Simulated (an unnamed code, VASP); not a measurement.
**SnS2: VASP beside the unnamed code**

Wanted: the spread between two codes on one cell, functional and k mesh.

Method: plane waves, with VASP 6.6.1 beside it; single point at PBEsol, in the unnamed code.

### 1. Starting point

Symmetry: P-3m1, No. 164, trigonal system. Conventional cell: a = 3.646 Å, b = 3.646 Å, c = 5.893 Å, α = 90.00°, β = 90.00°, γ = 120.00°. Nearest to Sn lie 6 S at 2.52 Å. Nearest to S lie 3 Sn at 2.52 Å. Farther neighbours and most contacts between anions are not listed.

### 2. The unnamed code: single point, PBEsol

The unnamed code runs on its default PAW (the set named soft_2) files.

A single point gives forces, pressure and levels at one fixed geometry, so differences don't come from the geometry; what else differs is listed under the comparison.

The input, input.yaml:

```yaml
crystal:
  lattice:
    - [3.6455999082, 0.0, 0.0]
    - [-1.8227999541, 3.1571821325, 0.0]
    - [0.0, 0.0, 5.8934]
  atoms:
    - { symbol: Sn, position: [0.0, 0.0, 0.0] }
    - { symbol: S, position: [0.6666666667, 0.3333333333, 0.76534653] }
    - { symbol: S, position: [0.3333333333, 0.6666666667, 0.23465347] }
hamiltonian:
  xc: pbesol
  pseudopotentials: { kind: paw }
kpoints:
  mp_grid: { grid: [10, 10, 6] }
scf:
  occupations: { method: gaussian, width: 0.05 }
  n_extra_bands: 4
output:
  forces: true
  stress: true
  eigenvalues: true
  write_density: true
  write_potential: true
  elf: true
  volumetric_format: npy
```

Run with:

```console
$ dft run input.yaml --threads 2 --pin off --max-ram 4608MiB --backend cpu --events-out ev --progress --plain --runs-dir out
```

Numbers of over 12 decimals in the logs are rounded to 6 here.

The log of the run:

```text
scf.n_extra_bands = 4 over 13 filled bands (N_el = 26.0): the run solves 17 bands
Engine: dft, aarch64-unknown-linux-gnu
Pseudopotentials: kind: paw
Pseudopotential: Sn, paw, valence charge 14, recommended cutoff 420 eV (normal), Sn.paw
Pseudopotential: S, paw, valence charge 6, recommended cutoff 420 eV (normal), S.paw
Functional definition: PBEsol
  exchange = pbesol_x
  correlation = pbesol_c
Crystal: 3 atoms, lattice volume = 67.832 Å³
Basis set: ecut = 420 eV, 1315 PW (Γ), exchange–correlation on 50×50×80 points (8 copies of the dense FFT grid, shifted against one another)
Bands: 17, of which v1, the nominal top of the filled ones, is band 13 counted from 1 (12 counted from 0)
Symmetry: 12 space group operations
Space group: P-3m1 (ITA 164), of the structure as read, at distance tolerance 4.1e-5 Å
k-points: 72 of 600
Non-local potential: Sn, projectors of the file, l = 0: 2, l = 1: 2, l = 2: 2, l = 3: 2
Non-local potential: S, projectors of the file, l = 0: 2, l = 1: 2, l = 2: 2
PAW form: soft (Blöchl's): semilocal exchange-correlation on the pseudo side does not see the compensation charge
PAW frozen core: Sn, regenerated for the run's functional, and the local potential with it (the file was generated under x = pbe(κ = 0.804, μ = 0.219515), c = pbe(β = 0.066725))
PAW frozen core: S, regenerated for the run's functional, and the local potential with it (the file was generated under x = pbe(κ = 0.804, μ = 0.219515), c = pbe(β = 0.066725))
PAW one-centre angular grid: Sn, 590 points (default); XC on 64 Gauss nodes
PAW one-centre angular grid: S, 110 points (default); XC on 64 Gauss nodes
Initial density: superposition of atomic densities (neutral atoms: chi_scale 0, normalization atom), corrected by the library's trained network
Initial wavefunctions: pseudopotential atomic-orbital guess
Functional: x = pbesol(κ = 0.804, μ = 0.123457), c = pbesol(β = 0.046)
SCF iter   1: F=—  HF=-7720.742578 eV  |F-HF|=—  |Δ(HF+E_count)|=         —  Δρ=4.62e-3  dr2=2.18e-2  ethr=1.77e-3  ⟨swp⟩=6.3  Hψ=7272  notcnv=0
preconditioner: auto → Resta (q_TF=auto, 2.325 Å⁻¹)  ε∞=3.0  [insulator: Δε(μ)=1.439 eV  Ē_g=16.243 eV  σ=0.050 eV  W_gap=1.00  n_scr=22 (ndim 8)  ℏωp=23.0 eV  f_vac=0.034  D(μ)=0.00/eV (n_scr^D=0)  ε∞_Penn≈3.0]
SCF iter   2: F=—  HF=-7720.735343 eV  |F-HF|=—  |Δ(HF+E_count)|=   7.23e-3  Δρ=1.84e-3  dr2=2.53e-3  ethr=8.37e-5  ⟨swp⟩=2.3  Hψ=2311  notcnv=0
SCF iter   3: F=—  HF=-7720.734798 eV  |F-HF|=—  |Δ(HF+E_count)|=   5.46e-4  Δρ=4.67e-4  dr2=1.22e-4  ethr=9.73e-6  ⟨swp⟩=2.1  Hψ=2122  notcnv=0
SCF iter   4: F=—  HF=-7720.734818 eV  |F-HF|=—  |Δ(HF+E_count)|=   1.97e-5  Δρ=1.90e-4  dr2=2.29e-5  ethr=4.67e-7  ⟨swp⟩=2.2  Hψ=2166  notcnv=0
SCF iter   5: F=—  HF=-7720.734799 eV  |F-HF|=—  |Δ(HF+E_count)|=   1.82e-5  Δρ=3.17e-5  dr2=6.69e-7  ethr=8.82e-8  ⟨swp⟩=2.0  Hψ=1611  notcnv=0
SCF iter   6: F=-7720.734800 eV  HF=-7720.734800 eV  |F-HF|=6.31e-8  |Δ(HF+E_count)|=   9.68e-7  Δρ=6.10e-6  dr2=3.63e-8  ethr=3.85e-10  ⟨swp⟩=10.9  Hψ=9940  notcnv=0
SCF 1 converged in 6 iterations: F = -7720.734800 eV  dr2 = 3.63e-8
  greatest PAW one-centre occupation: 0.994 electrons in one spin orbital (limit 2), on the Sn atom at site 0 (counted from 0), in its partial waves of l = 2
SCF converged after 6 iterations
Free energy (F): -7720.734800 eV
Harris-Foulkes:  -7720.734800 eV  (|F-HF|=6.31e-8)
Internal energy: -7720.734800 eV  (E = F + TS)
E sigma→0 (E₀):  -7720.734800 eV
Fermi energy:    7.231093 eV
--- Per-component energies (eV) ---
  E_band       = -122.864323
  E_kinetic    = 403.870655
  E_local      = -1680.467562  (includes V_loc(G=0)·N_el)
  E_nonlocal   = 29.413038
  E_hartree    = 885.129800
  E_xc         = -570.585916
  E_vxc        = -271.016925  (∫ρ·V_xc dr)
  E_paw        = -5240.142664  (= ΣΔE_a)
  E_vpaw       = -374.924303  (= ΣTr[D̂ρ^β])
  E_aug_tail   = 0.000003  (compensation charges beyond the density's cutoff)
  E_ewald      = -1548.360894
  E_core_change = 0.408738  (= ΣΔE_core)
  E_smearing   = -0.000000  (= −TS)
  E_closure    = -0.000000  (closes the sum)
  Σ components = -7720.734800   (vs F -7720.734800, Δ=0.00e0)
--- Forces (eV/Å), atoms counted from 1 ---
  atom   1  Sn     0.00000000     0.00000000     0.00000000
  atom   2  S      0.00000000    -0.00000000    -1.05990913
  atom   3  S      0.00000000     0.00000000     1.05990913
  max |Σ_I F_I| component: 0.00e0 eV/Å
--- Stress (GPa, compression-positive) ---
        4.059074       0.000000       0.000000
        0.000000       4.059074       0.000000
       -0.000000       0.000000       7.076525
  P = ⅓ Tr σ = 5.0649 GPa (50.649 kbar)
--- Band table (eV; the first three rows and the last of 72) ---
  k-point 0: bands = [... 9 lower, 5.5367, 5.9130, 5.9130, 6.4934, 8.4458, 9.7748, 11.6566, 11.6566]
  k-point 1: bands = [... 9 lower, 5.5220, 5.9378, 5.9378, 6.0169, 8.7679, 9.7987, 11.6028, 11.6028]
  k-point 2: bands = [... 9 lower, 5.4968, 5.4968, 5.9833, 5.9833, 9.2080, 9.8482, 11.4997, 11.4997]
  k-point 71: bands = [... 9 lower, 2.3206, 2.9701, 5.9932, 6.1629, 9.7299, 12.0699, 12.4548, 13.7656]
```

Elapsed: 5.5 s, on 2 threads of Arm Neoverse N1, shared host; peak memory 0.37 GiB; 10 s of CPU time.

The run ends at a pressure of 5.06 GPa, with forces up to 1.1 eV/Å.

### 3. VASP: single point, PBEsol

The same cell, functional, mesh and smearing now go to VASP, with its own data sets and cutoff.

Lines of VASP's logs that name or quote its potential files are left out.

The input, INCAR:

```
SYSTEM = SnS2
PREC = Accurate
ENCUT = 400
EDIFF = 1E-05
NELM = 100
ISMEAR = 0
SIGMA = 0.05
LREAL = .FALSE.
ALGO = Normal
GGA = PS
NBANDS = 19
LORBIT = 11
LWAVE = .FALSE.
LCHARG = .FALSE.
KPAR = 4
```

The input, POSCAR:

```
SnS2
1.0
    3.6455999082      0.0000000000      0.0000000000
   -1.8227999541      3.1571821325      0.0000000000
    0.0000000000      0.0000000000      5.8934000000
Sn S
1 2
Direct
    0.0000000000      0.0000000000      0.0000000000
    0.6666666667      0.3333333333      0.7653465300
    0.3333333333      0.6666666667      0.2346534700
```

The input, KPOINTS:

```
Automatic mesh
0
Gamma
10 10 6
0 0 0
```

The projector-augmented-wave data sets are Sn_d and S (PBE family, release 64).

Run with:

```console
$ mpirun -np 4 vasp_std
```

The log of the run:

```text
[banner, memory and clock lines left out]
running    4 mpi-ranks, on    1 nodes
 distrk:  each k-point on    1 cores,    4 groups
 distr:  one band on    1 cores,    1 groups

 POSCAR found type information on POSCAR SnS
 POSCAR found :  2 types and       3 ions
|                                                                             |
|               ----> ADVICE to this user running VASP <----                  |
|                                                                             |
|     You enforced a specific xc type in the INCAR file but a different       |
|     [... a line on the potential file left out ...]
|     I HOPE YOU KNOW WHAT YOU ARE DOING!                                     |
|                                                                             |

 LDA part: xc-table for (Slater+PW92), standard interpolation
 POSCAR, INCAR and KPOINTS ok, starting setup
 FFT: planning ... GRIDC
 FFT: planning ... GRID_SOFT
 FFT: planning ... GRID
 WAVECAR not read
 entering main loop
       N       E                     dE             d eps       ncg     rms          rms(c)
DAV:   1     0.189131066885E+03    0.18913E+03   -0.10884E+04  2846   0.136E+03
DAV:   2     0.604374641696E+01   -0.18309E+03   -0.17690E+03  2997   0.364E+02
DAV:   3    -0.140371445288E+02   -0.20081E+02   -0.19806E+02  3430   0.112E+02
DAV:   4    -0.146620319162E+02   -0.62489E+00   -0.62384E+00  3352   0.212E+01
DAV:   5    -0.146805274822E+02   -0.18496E-01   -0.18494E-01  4001   0.356E+00    0.925E+00
DAV:   6    -0.142192138018E+02    0.46131E+00   -0.84374E-01  4122   0.114E+01    0.636E+00
DAV:   7    -0.141749475850E+02    0.44266E-01   -0.32546E-01  3665   0.430E+00    0.157E+00
DAV:   8    -0.141701597931E+02    0.47878E-02   -0.38221E-02  3835   0.214E+00    0.650E-01
DAV:   9    -0.141702348674E+02   -0.75074E-04   -0.24853E-03  3174   0.386E-01    0.160E-01
DAV:  10    -0.141702338881E+02    0.97928E-06   -0.29987E-04  3699   0.154E-01    0.774E-02
DAV:  11    -0.141702604559E+02   -0.26568E-04   -0.41867E-05  3066   0.448E-02    0.125E-02
DAV:  12    -0.141702632095E+02   -0.27536E-05   -0.23864E-06  2093   0.117E-02
   1 F= -.14170263E+02 E0= -.14170263E+02  d E =-.152412E-10
```

Parts of OUTCAR (step 3):

```text
ion  position               nearest neighbor table
   1  0.000  0.000  0.000-   2 2.52   3 2.52   3 2.52   2 2.52   2 2.52   3 2.52
   2  0.667  0.333  0.765-   1 2.52   1 2.52   1 2.52
   3  0.333  0.667  0.235-   1 2.52   1 2.52   1 2.52

  LATTYP: Found a hexagonal cell.
 ALAT       =     3.6455999082
 C/A-ratio  =     1.6165789303

 Subroutine GETGRP returns: Found 12 space group operations
 (whereof 12 operations were pure point group operations)

The static configuration has the point symmetry D_3d.

 Found     72 irreducible k-points:

   k-points           NKPTS =     72   k-points in BZ     NKDIM =     72   number of bands    NBANDS=     19

   dimension x,y,z NGX =    24 NGY =   24 NGZ =   40
   dimension x,y,z NGXF=    48 NGYF=   48 NGZF=   80

   ENCUT  =  400.0 eV  29.40 Ry    5.42 a.u.   5.95  5.95  9.61*2*pi/ulx,y,z

   NELECT =      26.0000    total number of electrons

 k-points in reciprocal lattice and weights: Automatic mesh
   0.00000000  0.00000000  0.00000000       0.002
   0.10000000 -0.00000000  0.00000000       0.010
   0.20000000 -0.00000000  0.00000000       0.010
   0.30000000 -0.00000000  0.00000000       0.010
   0.40000000 -0.00000000  0.00000000       0.010
   0.50000000 -0.00000000  0.00000000       0.005
   0.10000000  0.10000000  0.00000000       0.010
   0.20000000  0.10000000  0.00000000       0.020
   0.30000000  0.10000000  0.00000000       0.020
[...]
0.40000000  0.20000000  0.50000000       0.010
   0.30000000  0.30000000  0.50000000       0.010

 average (electrostatic) potential at core
       1-101.5907       2 -85.8351       3 -85.8351

 E-fermi :   4.8612

 k-point     1 :       0.0000    0.0000    0.0000
  band No.  band energies     occupation
    ...
      9       3.7175      2.00000
     10       3.7175      2.00000
     11       4.0941      2.00000
     12       4.0941      2.00000
     13       4.6662      2.00000
     14       6.6397      0.00000
     15       7.9632      0.00000
     16       9.8548      0.00000
     17       9.8548      0.00000
     18      13.4122      0.00000
    ...

 k-point     2 :       0.1000   -0.0000    0.0000
  band No.  band energies     occupation
    ...
      9       2.7562      2.00000
     10       3.3076      2.00000
     11       3.7084      2.00000
     12       4.2910      2.00000
     13       4.6478      2.00000
     14       7.2533      0.00000
     15       8.5309      0.00000
     16       9.6731      0.00000
     17      10.1172      0.00000
     18      13.1067      0.00000
    ...

 k-point     3 :       0.2000   -0.0000    0.0000
  band No.  band energies     occupation
    ...
      9       1.4064      2.00000
     10       2.6990      2.00000
     11       2.7968      2.00000
     12       4.3824      2.00000
     13       4.5663      2.00000
     14       7.5000      0.00000
     15       9.0791      0.00000
     16      10.5186      0.00000
     17      10.6855      0.00000
     18      12.1532      0.00000
    ...

  Total        1.6930268      1.6930268      2.9923772     -0.0000000      0.0000000      0.0000000
  in kB       39.9889366     39.9889366     70.6793187     -0.0000000      0.0000000      0.0000000
  external PRESSURE =      50.2190640 kB  Pullay stress =       0.0000000 kB

  energy-cutoff  :      400.00
  volume of cell :       67.83
      direct lattice vectors                 reciprocal lattice vectors
     3.645599908  0.000000000  0.000000000     0.274303277  0.158369071  0.000000000
    -1.822799954  3.157182133  0.000000000     0.000000000  0.316738141  0.000000000
     0.000000000  0.000000000  5.893400000     0.000000000  0.000000000  0.169681338

 POSITION                                       TOTAL-FORCE (eV/Angst)
 -----------------------------------------------------------------------------------
      0.00000      0.00000      0.00000        -0.000000      0.000000      0.000000
      1.82280      1.05239      4.51049        -0.000000     -0.000000     -1.062666
     -0.00000      2.10479      1.38291         0.000000      0.000000      1.062666
 -----------------------------------------------------------------------------------
    total drift:                                0.000000     -0.000000      0.000000

  FREE ENERGIE OF THE ION-ELECTRON SYSTEM (eV)
  ---------------------------------------------------
  free  energy   TOTEN  =       -14.1702632095 eV

  energy  without entropy=      -14.1702632095  energy(sigma->0) =      -14.17026321

 total charge
# of ion       s       p       d       tot
------------------------------------------
    1        1.012   1.126  10.184  12.321
    2        1.356   2.353   0.000   3.709
    3        1.356   2.353   0.000   3.709
--------------------------------------------------
tot          3.724   5.832  10.184  19.739

[... 3 further parts left out ...]
```

The run ends at a pressure of 5.02 GPa, with forces up to 1.1 eV/Å.

### 4. Comparison

Known differences besides the PAW data sets themselves: the cutoff is 420 eV in the unnamed code and 400 eV in VASP; the unnamed code makes its cores anew for this functional, VASP keeps those of its PBE data sets; VASP leaves aspherical gradient terms in its spheres out (LASPH is not set), the unnamed code keeps them. Total energies have different zeros and are not compared.

Both answers:

```tsv
quantity	unnamed code	VASP	difference
pressure (GPa)	5.06	5.02	+0.04
gap on the k mesh (eV)	1.478	1.486	-0.008
```

Forces (eV/Å; atoms numbered as in POSCAR):

```tsv
atom	unnamed code x, y, z	VASP x, y, z
Sn1	0.000, 0.000, 0.000	0.000, 0.000, 0.000
S2	0.000, 0.000, -1.060	0.000, 0.000, -1.063
S3	0.000, 0.000, 1.060	0.000, 0.000, 1.063
```

The forces differ by 1.3 meV/Å r.m.s., which is 0.3 % of the r.m.s. force of 0.50 eV/Å (both taken over all components). The unnamed code's pressure holds a Pulay correction of 0.05 GPa; VASP's holds none.

### 5. What came out

| Quantity | Value |
| --- | --- |
| r.m.s. force difference (single point, PBEsol) | 0.26 % of the r.m.s. force |

In words: The r.m.s. force difference is 0.26 % of the r.m.s. force (single point, PBEsol), within the 3 % picked in this series as the mark of a large difference. 1 further run on this material is not shown. Differences of this kind measure data sets and numerical settings, not the functional's error against experiment.

[Lines on the potential files, build, host, timing and source positions are cut from VASP's logs without a mark.]

[Logs are printed without paths, hosts, clocks, repeated set-up lines and the standing remarks that a program may print on its own settings, such as how far it seeks lower states.]

[Hosts, paths, dates, database ids (printed as entryN), source tags and the programs' standing remarks are cut or masked in the printed files.]
